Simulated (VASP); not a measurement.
# CaZn3 (Pm-3m) in VASP: further runs

CaZn3 is run at these levels: PBEsol; tasks: single point, relaxation of cell and atoms.

All numbers are computed with VASP 6.6.1; they aren't measurements. Logs are shortened: lines on timing, memory, paths and dates and some standing lists are left out, and cuts for length are marked.

## Step 1: The cell of the first run

It takes space group Pm-3m (No. 221, cubic). The conventional cell has a = 4.234 Å, b = 4.234 Å, c = 4.234 Å, α = 90.00°, β = 90.00°, γ = 90.00°. Within 3.9 Å of Ca (site symmetry m-3m) lie 12 Zn at 2.99 Å. Within 3.9 Å of Zn (site symmetry 4/mmm) lie 4 Ca at 2.99 Å and 8 Zn at 2.99 Å.

## Step 2: Single point, PBEsol

Contents of INCAR:

```
SYSTEM = CaZn3
PREC = Accurate ; ENCUT = 520
EDIFF = 1E-6 ; ISMEAR = -1
SIGMA = 0.15 ; LREAL = .False.
LASPH = .True. ; NELM = 100
ALGO = Normal ; ISIF = 2
LWAVE = .False. ; LCHARG = .False.
GGA = PS ; NBANDS = 31
```

Contents of KPOINTS:

```
Automatic mesh
0
Gamma
  5 5 5
  0 0 0
```

Contents of POSCAR:

```
CaZn3
1.0
    4.2344602897      0.0000000000      0.0000000000
    0.0000000000      4.2344602897      0.0000000000
    0.0000000000      0.0000000000      4.2344602897
Ca Zn
1 3
Direct
    0.0000000000      0.0000000000      0.0000000000
    0.5000000000      0.5000000000      0.0000000000
    0.5000000000      0.0000000000      0.5000000000
    0.0000000000      0.5000000000      0.5000000000
```

Potentials or basis: VASP PAW PBE potentials, release 64 (Ca_sv, Zn).

Run with:

```sh
cat potpaw_PBE.64/Ca_sv/POTCAR potpaw_PBE.64/Zn/POTCAR > POTCAR
mpirun -np 1 vasp_std > vasp.out
```

OUTCAR:

```text
SYSTEM = CaZn3
   PREC = Accurate
   ENCUT = 520
   EDIFF = 1E-6
   ISMEAR = -1
   LREAL = .False.
   LASPH = .True.
   NELM = 100
   ISIF = 2
   GGA = PS

 ion  position               nearest neighbor table
   1  0.000  0.000  0.000-   2 2.99   3 2.99   4 2.99   3 2.99   4 2.99   2 2.99   4 2.99   4 2.99
                             2 2.99   3 2.99   3 2.99   2 2.99
   2  0.500  0.500  0.000-   1 2.99   3 2.99   4 2.99   3 2.99   4 2.99   1 2.99   3 2.99   3 2.99
                             1 2.99   4 2.99   4 2.99   1 2.99
   3  0.500  0.000  0.500-   1 2.99   2 2.99   4 2.99   1 2.99   2 2.99   2 2.99   4 2.99   2 2.99
                             1 2.99   4 2.99   1 2.99   4 2.99
   4  0.000  0.500  0.500-   1 2.99   2 2.99   3 2.99   1 2.99   2 2.99   1 2.99   3 2.99   1 2.99
                             2 2.99   3 2.99   2 2.99   3 2.99

  LATTYP: Found a simple cubic cell.
 ALAT       =     4.2344602897

  Lattice vectors:

 A1 = (   4.2344602897,   0.0000000000,   0.0000000000)
 A2 = (   0.0000000000,   4.2344602897,   0.0000000000)
 A3 = (   0.0000000000,   0.0000000000,   4.2344602897)

Analysis of symmetry for initial positions (statically):
=====================================================================
 Subroutine PRICEL returns:
 Original cell was already a primitive cell.

 Routine SETGRP: Setting up the symmetry group for a
 simple cubic supercell.

 Subroutine GETGRP returns: Found 48 space group operations
 (whereof 48 operations were pure point group operations)
 out of a pool of 48 trial point group operations.

The static configuration has the point symmetry O_h .

Analysis of symmetry for dynamics (positions and initial velocities):
=====================================================================
 Subroutine PRICEL returns:
 Original cell was already a primitive cell.

 Routine SETGRP: Setting up the symmetry group for a
 simple cubic supercell.

 Subroutine GETGRP returns: Found 48 space group operations
 (whereof 48 operations were pure point group operations)
 out of a pool of 48 trial point group operations.

The dynamic configuration has the point symmetry O_h .

 Subroutine INISYM returns: Found 48 space group operations
 (whereof 48 operations are pure point group operations),
 and found     1 'primitive' translations

----------------------------------------------------------------------------------------

                                     Primitive cell

  volume of cell :      75.9266

  direct lattice vectors                    reciprocal lattice vectors
     4.234460290  0.000000000  0.000000000     0.236157605  0.000000000  0.000000000
     0.000000000  4.234460290  0.000000000     0.000000000  0.236157605  0.000000000
     0.000000000  0.000000000  4.234460290     0.000000000  0.000000000  0.236157605

  length of vectors
     4.234460290  4.234460290  4.234460290     0.236157605  0.236157605  0.236157605

  position of ions in fractional coordinates (direct lattice)
     0.000000000  0.000000000  0.000000000
     0.500000000  0.500000000  0.000000000
     0.500000000  0.000000000  0.500000000
     0.000000000  0.500000000  0.500000000

  ion indices of the primitive-cell ions
   primitive index   ion index
                 1           1
                 2           2
                 3           3
                 4           4

----------------------------------------------------------------------------------------

 KPOINTS: Automatic mesh

Automatic generation of k-mesh.
 Grid dimensions read from file:
 generate k-points for:    5    5    5

 Generating k-lattice:

  Cartesian coordinates                     Fractional coordinates (reciprocal lattice)
     0.047231521  0.000000000  0.000000000     0.200000000  0.000000000  0.000000000
     0.000000000  0.047231521  0.000000000     0.000000000  0.200000000  0.000000000
     0.000000000  0.000000000  0.047231521     0.000000000  0.000000000  0.200000000

  Length of vectors
     0.047231521  0.047231521  0.047231521

  Shift w.r.t. Gamma in fractional coordinates (k-lattice)
     0.000000000  0.000000000  0.000000000

 Subroutine IBZKPT returns following result:
 ===========================================

 Found     10 irreducible k-points:

 Following reciprocal coordinates:
            Coordinates               Weight
  0.000000  0.000000  0.000000      1.000000
  0.200000  0.000000  0.000000      6.000000
  0.400000  0.000000  0.000000      6.000000
  0.200000  0.200000  0.000000     12.000000
  0.400000  0.200000  0.000000     24.000000
  0.400000  0.400000  0.000000     12.000000
  0.200000  0.200000  0.200000      8.000000
  0.400000  0.200000  0.200000     24.000000
  0.400000  0.400000  0.200000     24.000000
  0.400000  0.400000  0.400000      8.000000
   k-points           NKPTS =     10   k-points in BZ     NKDIM =     10   number of bands    NBANDS=     31
   number of dos      NEDOS =    301   number of ions     NIONS =      4
   total plane-waves  NPLWV =  32768
   dimension x,y,z NGX =    32 NGY =   32 NGZ =   32
   dimension x,y,z NGXF=    64 NGYF=   64 NGZF=   64
   ions per type =               1   3
   NGX,Y,Z   is equivalent  to a cutoff of  12.56, 12.56, 12.56 a.u.
   NGXF,Y,Z  is equivalent  to a cutoff of  25.13, 25.13, 25.13 a.u.
 SYSTEM =  CaZn3
   PREC   = accura    normal or accurate (medium, high low for compatibility)
   ISTART =      0    job   : 0-new  1-cont  2-samecut
   ICHARG =      2    charge: 1-file 2-atom 10-const
   ISPIN  =      1    spin polarized calculation?
   LNONCOLLINEAR =      F non collinear calculations
   LSORBIT =      F    spin-orbit coupling
   LASPH  =      T    aspherical Exc in radial PAW
   ENCUT  =  520.0 eV  38.22 Ry    6.18 a.u.   7.87  7.87  7.87*2*pi/ulx,y,z
   NELM   =    100;   NELMIN=  2; NELMDL= -5     # of ELM steps
   EDIFF  = 0.1E-05   stopping-criterion for ELM
   LREAL  =      F    real-space projection
   EDIFFG = 0.1E-04   stopping-criterion for IOM
   NSW    =      0    number of steps for IOM
   IBRION =     -1    ionic relax: 0-MD 1-quasi-New 2-CG
   NFREE  =      0    steps in history (QN), initial steepest desc. (CG)
   ISIF   =      2    stress and relaxation
   ISYM   =      2    0-nonsym 1-usesym 2-fastsym
   POTIM  = 0.5000    time-step for ionic-motion
   TEBEG  =    0.0;   TEEND  =   0.0 temperature during run
   PSTRESS=    0.0 pullay stress
   NELECT =      46.0000    total number of electrons
   NUPDOWN=      -1.0000    fix difference up-down
   EMIN   =  10.00;   EMAX   =-10.00  energy-range for DOS
   EFERMI =   0.00;   METHOD = LEGACY
   ISMEAR =    -1;   SIGMA  =   0.15  broadening in eV -4-tet -1-fermi 0-gaus
   EFERMI_NEDOS =   21; number of points for ismear=-14 and -15
   IALGO  =     38    algorithm
   IMIX   =      4    mixing-type and parameters
     AMIX     =   0.40;   BMIX     =  1.00
     AMIX_MAG =   1.60;   BMIX_MAG =  1.00
  volume/ion in A,a.u.               =      18.98       128.09
  Fermi-wavevector in a.u.,A,eV,Ry     =   1.385254  2.617750 26.108605  1.918928
  Thomas-Fermi vector in A             =   2.509681
   LORBIT       =      0    0 simple, 1 ext, 2 COOP (PROOUT), +10 PAW based schemes
   GGA     = PS    functional components
   LHFCALC =     F    Hartree Fock is set to
   AEXX    =    0.0000 exact exchange contribution
   IVDW    =     0    specifies the selected vdW correction
   LEPSILON=     F    determine dielectric tensor
   LRPA    =     F    only Hartree local field effects (RPA)
 non-spin polarized calculation
  energy-cutoff  :      520.00
  volume of cell :       75.93
 maximum number of plane-waves:      2060
 NGX is ok and might be reduce to    32
   NGX = 15   NGY = 15   NGZ = 15

 number of electron      46.0000084 magnetization

 Free energy of the ion-electron system (eV)
  ---------------------------------------------------
  ext. energy  EPLUGINS =         0.00000000
  ---------------------------------------------------
  free energy    TOTEN  =        -7.20700340 eV

  energy without entropy =       -7.04914865  energy(sigma->0) =       -7.12807603

 E-fermi :   2.6868     XC(G=0): -10.6555

 val. band max:        2.6278598061   @ k =   0.4000   0.4000   0.4000
 cond. band min:       2.8150030388   @ k =   0.4000   0.2000   0.2000
 fundamental gap:      0.1871432327
 Fermi energy:         2.6868304436

 k-point     1 :       0.0000    0.0000    0.0000
  band No.  band energies     occupation
      1     -37.6064      2.00000
      2     -18.7722      2.00000
      3     -18.7722      2.00000
      4     -18.7722      2.00000
      5      -5.5405      2.00000
      6      -4.8129      2.00000
[... 23 lines left out ...]
     30       8.7674      0.00000
     31       8.7674      0.00000

 k-point     2 :       0.2000    0.0000    0.0000
  band No.  band energies     occupation
      1     -37.6056      2.00000
      2     -18.7930      2.00000
      3     -18.7714      2.00000
      4     -18.7714      2.00000
      5      -5.1999      2.00000
      6      -4.7711      2.00000
[... 23 lines left out ...]
     30       8.3719      0.00000
     31       9.6494      0.00000

 k-point     3 :       0.4000    0.0000    0.0000
  band No.  band energies     occupation
      1     -37.6043      2.00000
      2     -18.8264      2.00000
      3     -18.7701      2.00000
      4     -18.7701      2.00000
      5      -4.7369      2.00000
      6      -4.7205      2.00000
[... 23 lines left out ...]
     30       7.9424      0.00000
     31       9.2267      0.00000

 k-point     4 :       0.2000    0.2000    0.0000
  band No.  band energies     occupation
      1     -37.6048      2.00000
      2     -18.7931      2.00000
      3     -18.7894      2.00000
      4     -18.7705      2.00000
      5      -4.9334      2.00000
      6      -4.7391      2.00000
[... 159 lines left out ...]
     30       7.6989      0.00000
     31       9.4599      0.00000

 k-point     9 :       0.4000    0.4000    0.2000
  band No.  band energies     occupation
      1     -37.6017      2.00000
      2     -18.8153      2.00000
      3     -18.8139      2.00000
      4     -18.7837      2.00000
      5      -4.7297      2.00000
      6      -4.6672      2.00000
[... 23 lines left out ...]
     30       8.6099      0.00000
     31       8.7652      0.00000

 k-point    10 :       0.4000    0.4000    0.4000
  band No.  band energies     occupation
      1     -37.6006      2.00000
      2     -18.8106      2.00000
      3     -18.8087      2.00000
      4     -18.8087      2.00000
      5      -4.7920      2.00000
      6      -4.7568      2.00000
[... 23 lines left out ...]
     30       8.8079      0.00000
     31       8.8079      0.00000

------------------------ aborting loop because EDIFF is reached ----------------------------------------

  FORCE on cell =-STRESS in cart. coord.  units (eV):
  Direction    XX          YY          ZZ          XY          YZ          ZX
  --------------------------------------------------------------------------------------
  -------------------------------------------------------------------------------------
  Total        0.0777548      0.0777548      0.0777548      0.0000000     -0.0000000     -0.0000000
  in kB        1.6407554      1.6407554      1.6407554      0.0000000     -0.0000000     -0.0000000
  external PRESSURE =       1.6407554 kB  Pullay stress =       0.0000000 kB

 VOLUME and BASIS-vectors are now :
 -----------------------------------------------------------------------------
  energy-cutoff  :      520.00
  volume of cell :       75.93
      direct lattice vectors                 reciprocal lattice vectors
     4.234460290  0.000000000  0.000000000     0.236157605  0.000000000  0.000000000
     0.000000000  4.234460290  0.000000000     0.000000000  0.236157605  0.000000000
     0.000000000  0.000000000  4.234460290     0.000000000  0.000000000  0.236157605

 POSITION                                       TOTAL-FORCE (eV/Angst)
 -----------------------------------------------------------------------------------
      0.00000      0.00000      0.00000         0.000000      0.000000      0.000000
      2.11723      2.11723      0.00000         0.000000      0.000000      0.000000
      2.11723      0.00000      2.11723         0.000000      0.000000      0.000000
      0.00000      2.11723      2.11723         0.000000      0.000000      0.000000
 -----------------------------------------------------------------------------------
    total drift:                                0.000000     -0.000000     -0.000000

  FREE ENERGIE OF THE ION-ELECTRON SYSTEM (eV)
  ---------------------------------------------------
  free  energy   TOTEN  =        -7.2070034000 eV

  energy  without entropy=       -7.0491486518  energy(sigma->0) =       -7.12807603
```

Wall time 8.7 s (1 thread of AMD EPYC 9R45 (Zen 5), shared host); peak memory 0.15 GiB.

Results:

```yaml
Free_energy: -7.2070 eV
Pressure: 0.2 GPa
Band_gap_on_the_k_mesh: zero (bands 23 and 24 overlap by 1.12 eV)
```

Caveat: the PAW data sets were made with another functional, which shifts forces and pressure a little.

## Step 3: Relaxation of cell and atoms, PBEsol

This run uses another cell than the first one, of 20.36 Å³/atom.

Contents of INCAR:

```
SYSTEM = CaZn3
ALGO     = Normal         ! electronic algorithm
EDIFF    = 1E-6           ! SCF threshold, eV
EDIFFG   = -0.005         ! ionic threshold
ENCUT    = 600            ! plane-wave cutoff, eV
GGA      = PS             ! functional
IBRION   = 2              ! ionic algorithm
ISIF     = 3              ! what is computed and relaxed
ISMEAR   = -1             ! smearing method
LASPH    = .True.         ! aspherical terms in the spheres
LCHARG   = .False.        ! write CHGCAR
LREAL    = .False.        ! projectors in reciprocal space
LWAVE    = .False.        ! write WAVECAR
NELM     = 100            ! most SCF steps
NSW      = 80             ! ionic steps
PREC     = Accurate       ! precision mode
SIGMA    = 0.15           ! smearing width, eV
```

Contents of KPOINTS:

```
k-points
0
Gamma
  5 5 5
  0 0 0
```

Contents of POSCAR:

```
CaZn3
1.0
    4.3348360000      0.0000000000      0.0000000000
    0.0000000000      4.3348360000      0.0000000000
    0.0000000000      0.0000000000      4.3348360000
Ca Zn
1 3
Direct
    0.0000000000      0.0000000000      0.0000000000
    0.5000000000      0.5000000000      0.0000000000
    0.5000000000      0.0000000000      0.5000000000
    0.0000000000      0.5000000000      0.5000000000
```

Potentials or basis: VASP PAW PBE potentials, release 64 (Ca_sv, Zn).

Run with:

```sh
cat potpaw_PBE.64/Ca_sv/POTCAR potpaw_PBE.64/Zn/POTCAR > POTCAR
mpirun -np 1 vasp_std > vasp.out
```

It took 37 s on 1 thread of AMD EPYC 9R45 (Zen 5), shared host; peak memory 0.19 GiB.

Results (log left out):

```yaml
Free_energy: -7.2085 eV
Relaxed_volume: 19.05 Å³/atom
Relaxed_cell: a = 4.240 Å, b = 4.240 Å, c = 4.240 Å, α = 90.00°, β = 90.00°, γ = 90.00°
Space_group_after_relaxing_to_0.1_Å: Pm-3m (No. 221)
Energy_gained_by_relaxing: 12.7 meV/atom
Ionic_steps: 4
Pressure_after_relaxing: 0.0 GPa
Band_gap_on_the_k_mesh: zero (bands 23 and 24 overlap by 1.12 eV)
```

Step by step:
| step | energy change (eV) | largest force (eV/Å) | pressure (GPa) | volume (Å³) |
| --- | --- | --- | --- | --- |
| 1 | 0.0000 | 0.0000 | -2.89 | 81.46 |
| 2 | -0.0487 | 0.0000 | -0.68 | 77.20 |
| 3 | -0.0509 | 0.0000 | 0.07 | 76.11 |
| 4 | -0.0509 | 0.0000 | -0.04 | 76.22 |

Final structure:
```
Ca Zn
1.0
     4.23982    0.00000    0.00000
     0.00000    4.23982    0.00000
     0.00000    0.00000    4.23982
Ca Zn
1 3
Direct
  0.00000 0.00000 0.00000
  0.50000 0.50000 0.00000
  0.50000 0.00000 0.50000
  0.00000 0.50000 0.50000
```

Levels at points of the mesh, in eV from the Fermi level:
```
           k point  band 18  band 19  band 20  band 21  band 22  band 23  band 24  band 25  band 26  band 27
(0.00, 0.00, 0.00)    -6.71    -6.71    -6.71    -0.63    -0.63     0.18     0.18     0.18     3.99     3.99
```

Caveat: the PAW data sets were made with another functional, which shifts forces and pressure a little.

The gap in the log of VASP goes by the Fermi energy; the results here count the filled bands.